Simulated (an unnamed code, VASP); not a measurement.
**SiC (Moissanite) in two plane-wave programs**

Aim: how closely do two programs agree when they are given the same cell, functional and k mesh? The cell is taken from a series of VASP runs on this material, whose earlier steps may have relaxed, scaled or displaced it; both programs get it as it stands.

Program: the unnamed code. Level of theory: plane waves, with VASP 6.6.1 beside it; relaxation of cell and atoms at LDA and zone-centre phonons at PBE. Results are calculated unless marked as measured.

**1. The structure**

It takes space group P6_3mc (No. 186, hexagonal). Conventional cell: a = 3.058 Å, b = 3.058 Å, c = 5.019 Å, α = 90.00°, β = 90.00°, γ = 120.00°. Si has 4 C at 1.87 to 1.89 Å nearest. Nearest to C lie 4 Si at 1.87 to 1.89 Å. Farther neighbours are not listed.

**2. The unnamed code: relaxation of cell and atoms, LDA**

The unnamed code runs on its default PAW (the set named soft_2) files.

The relaxed volume is the usual yardstick between codes: its relative difference is about their pressure difference at one cell divided by the bulk modulus.

input.yaml reads:

```yaml
crystal:
  lattice:
    - [3.0580883953, 0.0, 0.0]
    - [-1.5290441976, 2.6483822373, 0.0]
    - [0.0, 0.0, 5.0190806236]
  atoms:
    - { symbol: Si, position: [0.6666666667, 0.3333333333, 0.5046005286] }
    - { symbol: Si, position: [0.3333333333, 0.6666666667, 0.0046005286] }
    - { symbol: C, position: [0.6666666667, 0.3333333333, 0.8803994714] }
    - { symbol: C, position: [0.3333333333, 0.6666666667, 0.3803994714] }
hamiltonian:
  xc: lda
  pseudopotentials: { kind: paw }
kpoints:
  mp_grid: { grid: [12, 12, 6] }
scf:
  occupations: { method: gaussian, width: 0.03 }
relax:
  f_tol: 0.01
  max_steps: 60
  cell: { stress_tol: 0.05 }
output:
  forces: true
  stress: true
  write_density: true
  write_potential: true
  elf: true
  volumetric_format: npy
```

The run is started by

```console
> dft run input.yaml --threads 4 --pin off --max-ram 9216MiB --backend cpu --events-out ev --progress --plain --runs-dir out
```

Numbers of over 12 decimals in the logs are rounded to 6 here.

The program printed:

```text
Engine: dft, aarch64-unknown-linux-gnu
Pseudopotentials: kind: paw
Pseudopotential: Si, paw, valence charge 4, recommended cutoff 420 eV (normal), Si.paw
Pseudopotential: C, paw, valence charge 4, recommended cutoff 420 eV (normal), C.paw
Functional definition: SPW92
  exchange = slater_x
  correlation = pw_c
Crystal: 4 atoms, lattice volume = 40.649 Å³
Basis set: ecut = 420 eV, 785 PW (Γ)
Bands: 12, of which v1, the nominal top of the filled ones, is band 8 counted from 1 (7 counted from 0)
Symmetry: 12 space group operations
Space group: P63mc (ITA 186), of the structure as read, at distance tolerance 3.4e-5 Å
k-points: 76 of 864 (time reversal used)
Non-local potential: Si, projectors of the file, l = 0: 2, l = 1: 2, l = 2: 2
Non-local potential: C, projectors of the file, l = 0: 2, l = 1: 2, l = 2: 1
PAW form: soft (Blöchl's): semilocal exchange-correlation on the pseudo side does not see the compensation charge
PAW frozen core: Si, regenerated for the run's functional, and the local potential with it (the file was generated under x = pbe(κ = 0.804, μ = 0.219515), c = pbe(β = 0.066725))
PAW frozen core: C, regenerated for the run's functional, and the local potential with it (the file was generated under x = pbe(κ = 0.804, μ = 0.219515), c = pbe(β = 0.066725))
PAW one-centre angular grid: Si, 110 points (default); XC on 64 Gauss nodes
PAW one-centre angular grid: C, 110 points (default); XC on 64 Gauss nodes
Initial density: superposition of atomic densities (neutral atoms: chi_scale 0, normalization atom), corrected by the library's trained network
Initial wavefunctions: pseudopotential atomic-orbital guess
Functional: x = slater, c = lda
SCF iter   1: F=—  HF=-1704.400067 eV  |F-HF|=—  |Δ(HF+E_count)|=         —  Δρ=7.75e-3  dr2=2.54e-2  ethr=1.77e-3  ⟨swp⟩=5.4  Hψ=6092  notcnv=0
preconditioner: auto → none  [insulator: Δε(μ)=2.051 eV  Ē_g=11.888 eV  σ=0.030 eV  W_gap=1.00  n_scr=2 (ndim 8)  ℏωp=23.3 eV  f_vac=0.000  D(μ)=0.00/eV (n_scr^D=0)  ε∞_Penn≈4.8]
SCF iter   2: F=—  HF=-1704.393077 eV  |F-HF|=—  |Δ(HF+E_count)|=   6.99e-3  Δρ=3.46e-3  dr2=2.22e-3  ethr=1.59e-4  ⟨swp⟩=2.9  Hψ=2351  notcnv=0
SCF iter   3: F=—  HF=-1704.392482 eV  |F-HF|=—  |Δ(HF+E_count)|=   5.95e-4  Δρ=1.43e-3  dr2=3.43e-4  ethr=1.39e-5  ⟨swp⟩=2.7  Hψ=1485  notcnv=0
SCF iter   4: F=—  HF=-1704.392398 eV  |F-HF|=—  |Δ(HF+E_count)|=   8.38e-5  Δρ=3.42e-4  dr2=2.04e-5  ethr=2.15e-6  ⟨swp⟩=1.0  Hψ=912  notcnv=0
SCF iter   5: F=—  HF=-1704.392393 eV  |F-HF|=—  |Δ(HF+E_count)|=   5.54e-6  Δρ=3.29e-5  dr2=1.97e-7  ethr=1.27e-7  ⟨swp⟩=2.0  Hψ=1433  notcnv=0
SCF iter   6: F=-1704.392393 eV  HF=-1704.392393 eV  |F-HF|=2.17e-10  |Δ(HF+E_count)|=   2.42e-8  Δρ=3.25e-6  dr2=1.62e-9  ethr=6.25e-10  ⟨swp⟩=7.6  Hψ=4934  notcnv=0
SCF 1 converged in 6 iterations: F = -1704.392393 eV  dr2 = 1.62e-9
  greatest PAW one-centre occupation: 0.640 electrons in one spin orbital (limit 2), on the C atom at site 3 (counted from 0), in its partial waves of l = 0
relax step   1: F+E_penalty+E_count = -1704.39239270 eV  Δ(F+E_penalty+E_count) = +0.000e0 eV  max|allowed force component| = 6.165e-4 eV/Å  Δτ_max = 0.0000 Å  P = -0.405 GPa  Ω = 40.649 Å³  (6 SCF iters, dr2 threshold 1.00e-7 eV, accepted)
[...]
relax step   2: F+E_penalty+E_count = -1704.39255627 eV  Δ(F+E_penalty+E_count) = -1.636e-4 eV  max|allowed force component| = 5.864e-5 eV/Å  Δτ_max = 0.0000 Å  P = -0.190 GPa  Ω = 40.612 Å³  energy of the carried Pulay correction = +9.373e-5 eV  (3 SCF iters, dr2 threshold 4.00e-7 eV, accepted)
[...]
relax step   3: F+E_penalty+E_count = -1704.39265844 eV  Δ(F+E_penalty+E_count) = -1.022e-4 eV  max|allowed force component| = 5.793e-5 eV/Å  Δτ_max = 0.0000 Å  P = +0.003 GPa  Ω = 40.579 Å³  energy of the carried Pulay correction = +1.767e-4 eV  (4 SCF iters, dr2 threshold 9.21e-8 eV, accepted)
[...]
relax step   4: F+E_penalty+E_count = -1704.39253274 eV  Δ(F+E_penalty+E_count) = +1.257e-4 eV  max|allowed force component| = 5.884e-5 eV/Å  Δτ_max = 0.0000 Å  P = -0.003 GPa  Ω = 40.579 Å³  stress off target by 1.45e-2 GPa  SCF on the basis re-selected at this cell (its energy is not comparable with the rows above)  (4 SCF iters)
basis re-selected at this cell: Δ(F+E_penalty+E_count) = +1.257e-4 eV, ΔP = -0.006 GPa vs the last step (what re-selecting the basis moved, of the pressure what is left beyond the Pulay correction that the steps carried, after the strain that the cell walked since its last selection, with what the two solves' SCF thresholds leave and, on support functions, any second-order correction that the steps lacked; it is no m [...]
SCF converged after 4 iterations
Free energy (F): -1704.392533 eV
Harris-Foulkes:  -1704.392533 eV  (|F-HF|=2.27e-13)
Internal energy: -1704.392533 eV  (E = F + TS)
E sigma→0 (E₀):  -1704.392533 eV
Fermi energy:    10.704331 eV
--- Per-component energies (eV) ---
  E_band       = 57.305665
  E_kinetic    = 273.697116
  E_local      = -211.945251  (includes V_loc(G=0)·N_el)
  E_nonlocal   = 108.324467
  E_hartree    = 64.079619
  E_xc         = -210.216475
  E_vxc        = -219.762027  (∫ρ·V_xc dr)
  E_paw        = -1156.144819  (= ΣΔE_a)
  E_vpaw       = -21.167919  (= ΣTr[D̂ρ^β])
  E_aug_tail   = 0.000030  (compensation charges beyond the density's cutoff)
  E_ewald      = -572.481547
  E_core_change = 0.294326  (= ΣΔE_core)
  E_smearing   = -0.000000  (= −TS)
  E_closure    = 0.000000  (closes the sum)
  Σ components = -1704.392533   (vs F -1704.392533, Δ=0.00e0)
--- Forces (eV/Å), atoms counted from 1 ---
  atom   1  Si    -0.00000000    -0.00000000    -0.00006120
  atom   2  Si     0.00000000     0.00000000    -0.00006120
  atom   3  C     -0.00000000    -0.00000000     0.00005648
  atom   4  C      0.00000000     0.00000000     0.00005648
  max |Σ_I F_I| component: 9.46e-6 eV/Å
--- Stress (GPa, compression-positive) ---
        0.002860      -0.000000      -0.000000
       -0.000000       0.002860      -0.000000
       -0.000000      -0.000000      -0.014451
  P = ⅓ Tr σ = -0.0029 GPa (-0.029 kbar)
--- Band table (eV; the first three rows and the last of 76) ---
  k-point 0: bands = [... 4 lower, 8.3142, 9.5252, 9.6390, 9.6390, 14.5563, 16.0438, 16.3153, 16.3153]
  k-point 1: bands = [... 4 lower, 8.3906, 8.7957, 9.5357, 9.5357, 14.6803, 16.3591, 16.3591, 16.5598]
  k-point 2: bands = [... 4 lower, 8.6073, 8.6073, 9.2656, 9.2656, 15.0462, 16.3725, 16.5601, 16.5601]
  k-point 75: bands = [... 4 lower, 3.8755, 3.8755, 7.8893, 7.8893, 14.7504, 14.7504, 15.5827, 15.5827]
--- Relaxed structure (3 steps of the walk, 3 accepted, 1 SCFs on fresh bases) ---
  F+E_penalty+E_count = -1704.39253274 eV   max|allowed force component| = 5.884e-5 eV/Å   (the final SCF, on the basis selected at the relaxed cell)
  cell:  # Å, volume = 40.5785 Å³
    - [3.056343, -2.8851028847786232e-11, -4.365600894801651e-19]
    - [-1.528172, 2.646871, 2.042982124581219e-19]
    - [-7.165032539723988e-19, 0, 5.016044]
  atoms:
    - { symbol: Si, position: [0.666667, 0.333333, 0.504597] }
    - { symbol: Si, position: [0.333333, 0.666667, 0.00459731] }
    - { symbol: C, position: [0.666667, 0.333333, 0.880403] }
    - { symbol: C, position: [0.333333, 0.666667, 0.380403] }
```

Run time: 4.5 s. Hardware: 4 threads of Arm Neoverse V1, shared host; peak memory 0.37 GiB.

**3. VASP: relaxation of cell and atoms, LDA**

The same cell, functional (in two slightly different forms), mesh and smearing now go to VASP, with its own data sets and cutoff.

Lines of VASP's logs that name or quote its potential files are left out.

INCAR reads:

```
SYSTEM = SiC
PREC = Accurate
ENCUT = 520
EDIFF = 1E-07
NELM = 100
ISMEAR = 0
SIGMA = 0.03
LREAL = .FALSE.
ALGO = Normal
GGA = CA
NBANDS = 14
LORBIT = 11
LWAVE = .FALSE.
LCHARG = .FALSE.
KPAR = 8
IBRION = 2
NSW = 50
ISIF = 3
EDIFFG = -0.002
```

POSCAR reads:

```
SiC
1.0
    3.0580883953      0.0000000000      0.0000000000
   -1.5290441976      2.6483822373      0.0000000000
    0.0000000000      0.0000000000      5.0190806236
Si C
2 2
Direct
    0.6666666667      0.3333333333      0.5046005286
    0.3333333333      0.6666666667      0.0046005286
    0.6666666667      0.3333333333      0.8803994714
    0.3333333333      0.6666666667      0.3803994714
```

KPOINTS reads:

```
Automatic mesh
0
Gamma
12 12 6
0 0 0
```

The projector-augmented-wave data sets are Si and C (LDA family, release 64).

The run is started by

```console
> mpirun -np 8 vasp_std
```

The program printed:

```text
[banner, memory and clock lines left out]
running    8 mpi-ranks, on    1 nodes
 distrk:  each k-point on    1 cores,    8 groups
 distr:  one band on    1 cores,    1 groups

 POSCAR found type information on POSCAR SiC
 POSCAR found :  2 types and       4 ions
|                                                                             |
|           W    W    AA    RRRRR   N    N  II  N    N   GGGG   !!!           |
|           W    W   A  A   R    R  NN   N  II  NN   N  G    G  !!!           |
|           W    W  A    A  R    R  N N  N  II  N N  N  G       !!!           |
|           W WW W  AAAAAA  RRRRR   N  N N  II  N  N N  G  GGG   !            |
|           WW  WW  A    A  R   R   N   NN  II  N   NN  G    G                |
|           W    W  A    A  R    R  N    N  II  N    N   GGGG   !!!           |
|                                                                             |
|     For optimal performance we recommend to set                             |
|       NCORE = 2 up to number-of-cores-per-socket                            |
|     NCORE specifies how many cores store one orbital (NPAR=cpu/NCORE).      |
|     This setting can greatly improve the performance of VASP for DFT.       |
|     The default, NCORE=1 might be grossly inefficient on modern             |
|     multi-core architectures or massively parallel machines. Do your        |
|     Unfortunately you need to use the default for GW and RPA                |
|     calculations (for HF NCORE is supported but not extensively tested      |
|     yet).                                                                   |
|                                                                             |

 LDA part: xc-table for (Slater(with rela. corr.)+CA(PZ))
 , standard interpolation
 POSCAR, INCAR and KPOINTS ok, starting setup
 FFT: planning ... GRIDC
 FFT: planning ... GRID_SOFT
 FFT: planning ... GRID
 WAVECAR not read
 entering main loop
       N       E                     dE             d eps       ncg     rms          rms(c)
DAV:   1     0.254339387584E+02    0.25434E+02   -0.74121E+03  2128   0.103E+03
DAV:   2    -0.347174767178E+02   -0.60151E+02   -0.54984E+02  2924   0.170E+02
DAV:   3    -0.374444218437E+02   -0.27269E+01   -0.27131E+01  2932   0.346E+01
DAV:   4    -0.374712589462E+02   -0.26837E-01   -0.26830E-01  2440   0.419E+00
DAV:   5    -0.374716077096E+02   -0.34876E-03   -0.34873E-03  2920   0.448E-01    0.131E+01
DAV:   6    -0.334429179518E+02    0.40287E+01   -0.94645E+00  2758   0.188E+01    0.608E+00
DAV:   7    -0.333202588766E+02    0.12266E+00   -0.11873E+00  2938   0.674E+00    0.247E+00
DAV:   8    -0.332814769544E+02    0.38782E-01   -0.66993E-02  2542   0.166E+00    0.725E-01
DAV:   9    -0.332759914956E+02    0.54855E-02   -0.91469E-03  2560   0.669E-01    0.119E-01
DAV:  10    -0.332760424402E+02   -0.50945E-04   -0.51785E-04  2698   0.160E-01    0.627E-02
DAV:  11    -0.332760460018E+02   -0.35616E-05   -0.15865E-05  2716   0.334E-02    0.188E-02
DAV:  12    -0.332760448486E+02    0.11532E-05   -0.29561E-06  2686   0.108E-02    0.655E-03
DAV:  13    -0.332760445112E+02    0.33743E-06   -0.12960E-06  2812   0.672E-03    0.140E-03
DAV:  14    -0.332760445286E+02   -0.17458E-07   -0.53596E-08  1460   0.188E-03
   1 F= -.33276045E+02 E0= -.33276045E+02  d E =-.332760E+02
 curvature:   0.00 expect dE= 0.000E+00 dE for cont linesearch  0.000E+00
 trial: gam= 0.00000 g(F)=  0.364E-08 g(S)=  0.244E-06 ort = 0.000E+00 (trialstep = 0.100E+01)
 search vector abs. value=  0.248E-06
 reached required accuracy - stopping structural energy minimisation
```

From OUTCAR (step 3):

```text
ion  position               nearest neighbor table
   1  0.667  0.333  0.505-   4 1.87   4 1.87   4 1.87   3 1.89   2 3.07   2 3.07   2 3.07   2 3.07
                             2 3.07   2 3.07
   2  0.333  0.667  0.005-   3 1.87   3 1.87   3 1.87   4 1.89   1 3.07   1 3.07   1 3.07   1 3.07
                             1 3.07   1 3.07
   3  0.667  0.333  0.880-   2 1.87   2 1.87   2 1.87   1 1.89
   4  0.333  0.667  0.380-   1 1.87   1 1.87   1 1.87   2 1.89

  LATTYP: Found a hexagonal cell.
 ALAT       =     3.0580883953
 C/A-ratio  =     1.6412477256

 Subroutine GETGRP returns: Found 12 space group operations
 (whereof  6 operations were pure point group operations)

The static configuration has the point symmetry C_3v.
 The point group associated with its full space group is C_6v.

 Found     76 irreducible k-points:

   k-points           NKPTS =     76   k-points in BZ     NKDIM =     76   number of bands    NBANDS=     14

   dimension x,y,z NGX =    24 NGY =   24 NGZ =   40
   dimension x,y,z NGXF=    48 NGYF=   48 NGZF=   80

   ENCUT  =  520.0 eV  38.22 Ry    6.18 a.u.   5.69  5.69  9.33*2*pi/ulx,y,z

   NELECT =      16.0000    total number of electrons

 k-points in reciprocal lattice and weights: Automatic mesh
   0.00000000  0.00000000  0.00000000       0.001
   0.08333333  0.00000000  0.00000000       0.007
   0.16666667  0.00000000  0.00000000       0.007
   0.25000000  0.00000000  0.00000000       0.007
   0.33333333  0.00000000  0.00000000       0.007
   0.41666667  0.00000000  0.00000000       0.007
   0.50000000  0.00000000  0.00000000       0.003
   0.08333333  0.08333333  0.00000000       0.007
   0.16666667  0.08333333  0.00000000       0.014
[...]
0.33333333  0.25000000  0.50000000       0.014
   0.33333333  0.33333333  0.50000000       0.002

 average (electrostatic) potential at core
       1 -81.6867       2 -81.6867       3 -48.7575       4 -48.7575

 E-fermi :   8.6106

 k-point     1 :       0.0000    0.0000    0.0000
  band No.  band energies     occupation
    ...
      4       7.0900      2.00000
      5       7.0900      2.00000
      6       8.2987      2.00000
      7       8.4140      2.00000
      8       8.4140      2.00000
      9      13.3249      0.00000
     10      14.8170      0.00000
     11      15.0712      0.00000
     12      15.0712      0.00000
     13      16.2162      0.00000
    ...

 k-point     2 :       0.0833    0.0000    0.0000
  band No.  band energies     occupation
    ...
      4       6.4031      2.00000
      5       6.8741      2.00000
      6       7.9625      2.00000
      7       8.2212      2.00000
      8       8.3487      2.00000
      9      13.7091      0.00000
     10      14.6643      0.00000
     11      15.2060      0.00000
     12      15.3250      0.00000
     13      16.4055      0.00000
    ...

 k-point     3 :       0.1667    0.0000    0.0000
  band No.  band energies     occupation
    ...
      4       4.8994      2.00000
      5       6.3879      2.00000
      6       6.8625      2.00000
      7       7.9360      2.00000
      8       8.1283      2.00000
      9      13.2776      0.00000
     10      15.2409      0.00000
     11      15.5564      0.00000
     12      15.8018      0.00000
     13      15.8662      0.00000
    ...

  Total        0.0025963      0.0025963      0.0026017      0.0000000      0.0000000      0.0000000
  in kB        0.1023322      0.1023322      0.1025447      0.0000000      0.0000000      0.0000000
  external PRESSURE =       0.1024031 kB  Pullay stress =       0.0000000 kB

  energy-cutoff  :      520.00
  volume of cell :       40.65
      direct lattice vectors                 reciprocal lattice vectors
     3.058088395  0.000000000  0.000000000     0.327001666  0.188794500  0.000000000
    -1.529044198  2.648382237  0.000000000     0.000000000  0.377589000  0.000000000
     0.000000000  0.000000000  5.019080624     0.000000000  0.000000000  0.199239677

 POSITION                                       TOTAL-FORCE (eV/Angst)
 -----------------------------------------------------------------------------------
      1.52904      0.88279      2.53263        -0.000000      0.000000     -0.000137
     -0.00000      1.76559      0.02309         0.000000     -0.000000     -0.000137
      1.52904      0.88279      4.41880        -0.000000     -0.000000      0.000137
     -0.00000      1.76559      1.90926         0.000000      0.000000      0.000137
 -----------------------------------------------------------------------------------
    total drift:                               -0.000000      0.000000     -0.000111

  FREE ENERGIE OF THE ION-ELECTRON SYSTEM (eV)
  ---------------------------------------------------
  free  energy   TOTEN  =       -33.2760445286 eV

  energy  without entropy=      -33.2760445286  energy(sigma->0) =      -33.27604453

 reached required accuracy - stopping structural energy minimisation

 total charge
# of ion       s       p       d       tot
------------------------------------------
    1        0.716   0.991   0.000   1.707
    2        0.716   0.991   0.000   1.707
    3        0.831   1.729   0.000   2.559
    4        0.831   1.729   0.000   2.559
--------------------------------------------------
tot          3.092   5.441   0.000   8.533

[... 3 further parts left out ...]
```

The run keeps the 12 symmetry operations of its start, so it cannot find a distortion of lower symmetry.

**4. Differences**

Known differences besides the potentials themselves: the two LDA forms differ slightly; both relaxations stop at a tolerance, which leaves soft axes loose, and VASP keeps its plane-wave basis; the cutoff is 420 eV in the unnamed code and 520 eV in VASP; VASP's log shows a relativistic correction to its local exchange, the unnamed code's none; the unnamed code adds a Pulay correction to the stress that steers its cell, VASP none. Total energies have different zeros and are not compared.

Both answers:

| quantity | unnamed code | VASP | difference |
| --- | --- | --- | --- |
| volume (Å³) | 40.58 | 40.65 | -0.17 % |
| edge a after relaxation, in the typed setting (Å) | 3.056 | 3.058 | -0.06 % |
| edge c after relaxation, in the typed setting (Å) | 5.016 | 5.019 | -0.06 % |

The walks stopped with 0.00 GPa left in the unnamed code and 0.01 GPa in VASP; each walk ends within a tolerance, so the volume difference is uncertain by about these residues over the bulk modulus, most in soft cells.

(Continued in part 2 of 2.)

[Lines on the potential files, build, host, timing and source positions are cut from VASP's logs without a mark.]

[Logs are printed without paths, hosts, clocks, repeated set-up lines and the standing remarks that a program may print on its own settings, such as how far it seeks lower states.]

[Hosts, paths, dates, database ids (printed as entryN), source tags and the programs' standing remarks are cut or masked in the printed files.]
